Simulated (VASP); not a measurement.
# SrAl2B2O7 (R32) in VASP: electric field gradients with r2SCAN

Aim: the electric field gradients of SrAl2B2O7 with r2SCAN.

All numbers are computed with VASP 6.6.1; they aren't measurements. Logs are shortened: lines on timing, memory, paths and dates and some standing lists are left out, and cuts for length are marked.

## Step 1: The cell of the first run

The structure is trigonal, space group R32 (No. 155). Conventional cell: a = 4.904 Å, b = 4.904 Å, c = 23.935 Å, α = 90.00°, β = 90.00°, γ = 120.00°. Within 3.4 Å of Sr (site symmetry 32) lie 12 O at 2.52 to 3.33 Å and 6 B at 3.27 Å. Al (site symmetry 3) has 4 O at 1.68 to 1.78 Å within 2.2 Å. B (site symmetry 3) has 3 O at 1.38 Å within 1.8 Å. O (site symmetry 32) has 2 Al at 1.68 Å within 2.2 Å. Within 1.8 Å of O (site symmetry 1) lie 1 B at 1.38 Å and 1 Al at 1.78 Å.

## Step 2: Electric field gradients, r2SCAN

The input, POSCAR:

```
SrAl2B2O7
1.0
    2.4518185254      1.4155580856      7.9782000000
   -2.4518185254      1.4155580856      7.9782000000
    0.0000000000     -2.8311161713      7.9782000000
Sr Al B O
1 2 2 7
Direct
    0.0000000000      0.0000000000      0.0000000000
    0.5699978556      0.5699978556      0.5699978556
    0.4300021444      0.4300021444      0.4300021444
    0.7349495281      0.7349495281      0.7349495281
    0.2650504719      0.2650504719      0.2650504719
    0.5000000000      0.5000000000      0.5000000000
    0.3203028868      0.9646490067      0.5178536200
    0.5178536200      0.3203028868      0.9646490067
    0.9646490067      0.5178536200      0.3203028868
    0.4821463800      0.0353509933      0.6796971132
    0.0353509933      0.6796971132      0.4821463800
    0.6796971132      0.4821463800      0.0353509933
```

The input, INCAR.step1:

```
  PREC = Accurate
  ENCUT = 520
  ISMEAR = -1
  SIGMA = 0.02
  LREAL = False
  LASPH = True
  NELM = 100
  NBANDS = 44
  GGA = PE
  ALGO = Normal
  EDIFF = 1E-4
  LWAVE = True
  LCHARG = False
```

The input, INCAR.step2:

```
  PREC = Accurate
  ENCUT = 520
  EDIFF = 1E-8
  ISMEAR = -1
  SIGMA = 0.02
  LREAL = False
  LASPH = True
  NELM = 100
  ALGO = Normal
  ISIF = 2
  LWAVE = False
  LCHARG = False
  METAGGA = R2SCAN
  LMIXTAU = True
  LEFG = True
  NBANDS = 44
  ISTART = 1
```

The input, KPOINTS:

```
regular mesh
0
Gamma
  5 5 5
```

Potentials or basis: VASP PAW PBE potentials, release 64 (Sr_sv, Al, B, O).

On the command line:

```
cat potpaw_PBE.64/Sr_sv/POTCAR potpaw_PBE.64/Al/POTCAR potpaw_PBE.64/B/POTCAR potpaw_PBE.64/O/POTCAR > POTCAR
cp INCAR.step1 INCAR
mpirun -np 1 vasp_std > vasp.out
cp INCAR.step2 INCAR
mpirun -np 1 vasp_std > vasp.out
```

OUTCAR:

```text
PREC = Accurate
   ENCUT = 520
   EDIFF = 1E-8
   ISMEAR = -1
   LREAL = False
   LASPH = True
   NELM = 100
   ISIF = 2
   METAGGA = R2SCAN
   ISTART = 1

 ion  position               nearest neighbor table
   1  0.000  0.000  0.000-   9 2.52  10 2.52   7 2.52  11 2.52   8 2.52  12 2.52   4 3.27   5 3.27
                             4 3.27   4 3.27   5 3.27   5 3.27   7 3.33  11 3.33  10 3.33   9 3.33
   2  0.570  0.570  0.570-   6 1.68   9 1.78   8 1.78   7 1.78   3 3.35   1 3.66   1 3.66   1 3.66

   3  0.430  0.430  0.430-   6 1.68  10 1.78  12 1.78  11 1.78   2 3.35   1 3.66   1 3.66   1 3.66

   4  0.735  0.735  0.735-  12 1.38  11 1.38  10 1.38   1 3.27   1 3.27   1 3.27
   5  0.265  0.265  0.265-   8 1.38   7 1.38   9 1.38   1 3.27   1 3.27   1 3.27
   6  0.500  0.500  0.500-   2 1.68   3 1.68
   7  0.320  0.965  0.518-   5 1.38   2 1.78   1 2.52   1 3.33
   8  0.518  0.320  0.965-   5 1.38   2 1.78   1 2.52   1 3.33
   9  0.965  0.518  0.320-   5 1.38   2 1.78   1 2.52   1 3.33
  10  0.482  0.035  0.680-   4 1.38   3 1.78   1 2.52   1 3.33
  11  0.035  0.680  0.482-   4 1.38   3 1.78   1 2.52   1 3.33
  12  0.680  0.482  0.035-   4 1.38   3 1.78   1 2.52   1 3.33

  LATTYP: Found a trigonal (rhomboedric) cell.
 ALAT       =     8.4656301605
 COS(alpha) =     0.8322401392

  Lattice vectors:

 A1 = (   2.4518185254,   1.4155580856,   7.9782000000)
 A2 = (  -2.4518185254,   1.4155580856,   7.9782000000)
 A3 = (   0.0000000000,  -2.8311161713,   7.9782000000)

Analysis of symmetry for initial positions (statically):
=====================================================================
 Subroutine PRICEL returns:
 Original cell was already a primitive cell.

 Routine SETGRP: Setting up the symmetry group for a
 trigonal (rhombohedral) supercell.

 Subroutine GETGRP returns: Found  6 space group operations
 (whereof  6 operations were pure point group operations)
 out of a pool of 12 trial point group operations.

The static configuration has the point symmetry D_3 .

Analysis of symmetry for dynamics (positions and initial velocities):
=====================================================================
 Subroutine PRICEL returns:
 Original cell was already a primitive cell.

 Routine SETGRP: Setting up the symmetry group for a
 trigonal (rhombohedral) supercell.

 Subroutine GETGRP returns: Found  6 space group operations
[... 1078 lines left out ...]
      direct lattice vectors                 reciprocal lattice vectors
     2.451818525  1.415558086  7.978200000     0.203930264  0.117739193  0.041780519
    -2.451818525  1.415558086  7.978200000    -0.203930264  0.117739193  0.041780519
     0.000000000 -2.831116171  7.978200000     0.000000000 -0.235478386  0.041780519

 POSITION                                       TOTAL-FORCE (eV/Angst)
 -----------------------------------------------------------------------------------
      0.00000      0.00000      0.00000         0.000000      0.000000      0.000000
      0.00000     -0.00000     13.64267         0.000000     -0.000000      0.116554
      0.00000     -0.00000     10.29193         0.000000      0.000000     -0.116554
      0.00000     -0.00000     17.59072         0.000000      0.000000     -0.063229
      0.00000     -0.00000      6.34388         0.000000     -0.000000      0.063229
      0.00000     -0.00000     11.96730         0.000000      0.000000      0.000000
     -1.57982      0.35282     14.38314         0.108444      0.166121     -0.111500
      0.48436     -1.54457     14.38314        -0.198087      0.010854     -0.111500
      1.09546      1.19175     14.38314         0.089644     -0.176976     -0.111500
      1.09546     -1.19175      9.55146         0.089644      0.176976      0.111500
     -1.57982     -0.35282      9.55146         0.108444     -0.166121      0.111500
      0.48436      1.54457      9.55146        -0.198087     -0.010854      0.111500
 -----------------------------------------------------------------------------------
    total drift:                                0.000000     -0.000000      0.000000

  FREE ENERGIE OF THE ION-ELECTRON SYSTEM (eV)
  ---------------------------------------------------
  free  energy   TOTEN  =      -122.0624882252 eV

  energy  without entropy=     -122.0624882252  energy(sigma->0) =     -122.06248823

 Electric field gradients (V/A^2)
---------------------------------------------------------------------
 ion       V_xx      V_yy      V_zz      V_xy      V_xz      V_yz
---------------------------------------------------------------------
   1      31.588    31.588   -63.176    -0.000     0.000     0.000
   2      16.182    16.182   -32.364     0.000     0.000     0.000
   3      16.182    16.182   -32.364    -0.000    -0.000     0.000
   4     -17.660   -17.660    35.321    -0.000    -0.000    -0.000
   5     -17.660   -17.660    35.321     0.000     0.000    -0.000
   6     -17.792   -17.792    35.584    -0.000    -0.000     0.000
   7       6.422    -1.835    -4.587   -61.165    -8.879    -1.585
   8     -52.741    57.328    -4.587    27.007     5.812    -6.897
   9      53.200   -48.613    -4.587    34.158     3.066     8.482
  10      53.200   -48.613    -4.587   -34.158    -3.066     8.482
  11       6.422    -1.835    -4.587    61.165     8.879    -1.585
  12     -52.741    57.328    -4.587   -27.007    -5.812    -6.897
---------------------------------------------------------------------

 Electric field gradients after diagonalization (V/A^2)
 (convention: |V_zz| > |V_xx| > |V_yy|)
----------------------------------------------------------------------
 ion       V_xx      V_yy      V_zz     asymmetry (V_yy - V_xx)/ V_zz
----------------------------------------------------------------------
   1      31.588    31.588   -63.176       0.000
   2      16.182    16.182   -32.364       0.000
   3      16.182    16.182   -32.364       0.000
   4     -17.660   -17.660    35.321       0.000
   5     -17.660   -17.660    35.321       0.000
   6     -17.792   -17.792    35.584       0.000
   7     -59.957    -4.069    64.026       0.873
   8     -59.957    -4.069    64.026       0.873
   9     -59.957    -4.069    64.026       0.873
  10     -59.957    -4.069    64.026       0.873
  11     -59.957    -4.069    64.026       0.873
  12     -59.957    -4.069    64.026       0.873
----------------------------------------------------------------------

           NMR quadrupolar parameters

 Cq : quadrupolar parameter    Cq=e*Q*V_zz/h
 eta: asymmetry parameters     (V_yy - V_xx)/ V_zz
 Q  : nuclear electric quadrupole moment in mb (millibarn)
----------------------------------------------------------------------
 ion       Cq(MHz)       eta       Q (mb)
----------------------------------------------------------------------
   1      -0.153       0.000       1.000
   2      -0.078       0.000       1.000
   3      -0.078       0.000       1.000
   4       0.085       0.000       1.000
   5       0.085       0.000       1.000
   6       0.086       0.000       1.000
   7       0.155       0.873       1.000
   8       0.155       0.873       1.000
   9       0.155       0.873       1.000
  10       0.155       0.873       1.000
  11       0.155       0.873       1.000
  12       0.155       0.873       1.000
----------------------------------------------------------------------
```

Run time: 28 min. Hardware: 1 thread of Intel Xeon Platinum 8488C (Sapphire Rapids), shared host; peak memory 0.7 GiB.

Results:

* Free energy: -122.0625 eV
* Pressure: 0.0 GPa
* Largest force: 0.228 eV/Å
* Band gap on the k mesh: 5.28 eV (least direct gap 5.31 eV)
* Largest electric field gradient by atom: Sr -63.2; Al -32.4; B +35.3; O +35.6, +64.0 (each value once) V/Å²

Forces in eV/Å, atoms in the order of the input:
```
Sr   0.000  0.000  0.000
Al   0.000  0.000  0.117
Al   0.000  0.000 -0.117
B    0.000  0.000 -0.063
B    0.000  0.000  0.063
O    0.000  0.000  0.000
O    0.108  0.166 -0.112
O   -0.198  0.011 -0.112
O    0.090 -0.177 -0.112
O    0.090  0.177  0.112
O    0.108 -0.166  0.112
O   -0.198 -0.011  0.112
```

Stress tensor (GPa, compression positive):
```
-0.61  0.00  0.00
 0.00 -0.61  0.00
 0.00  0.00  1.19
```

Electric field gradients, principal values (V/Å²):
```csv
atom,least,middle,greatest (by size)
1 Sr,31.588,31.588,-63.176
2 Al,16.182,16.182,-32.364
3 Al,16.182,16.182,-32.364
4 B,-17.660,-17.660,35.321
5 B,-17.660,-17.660,35.321
6 O,-17.792,-17.792,35.584
7 O,-4.069,-59.957,64.026
8 O,-4.069,-59.957,64.026
9 O,-4.069,-59.957,64.026
10 O,-4.069,-59.957,64.026
11 O,-4.069,-59.957,64.026
12 O,-4.069,-59.957,64.026
```

Caveat: without QUAD_EFG the Cq values of the log hold for a quadrupole moment of 1 mb, not for the nuclei; the PAW data sets were made with another functional, which shifts forces and pressure a little. A k mesh can miss the band edges.
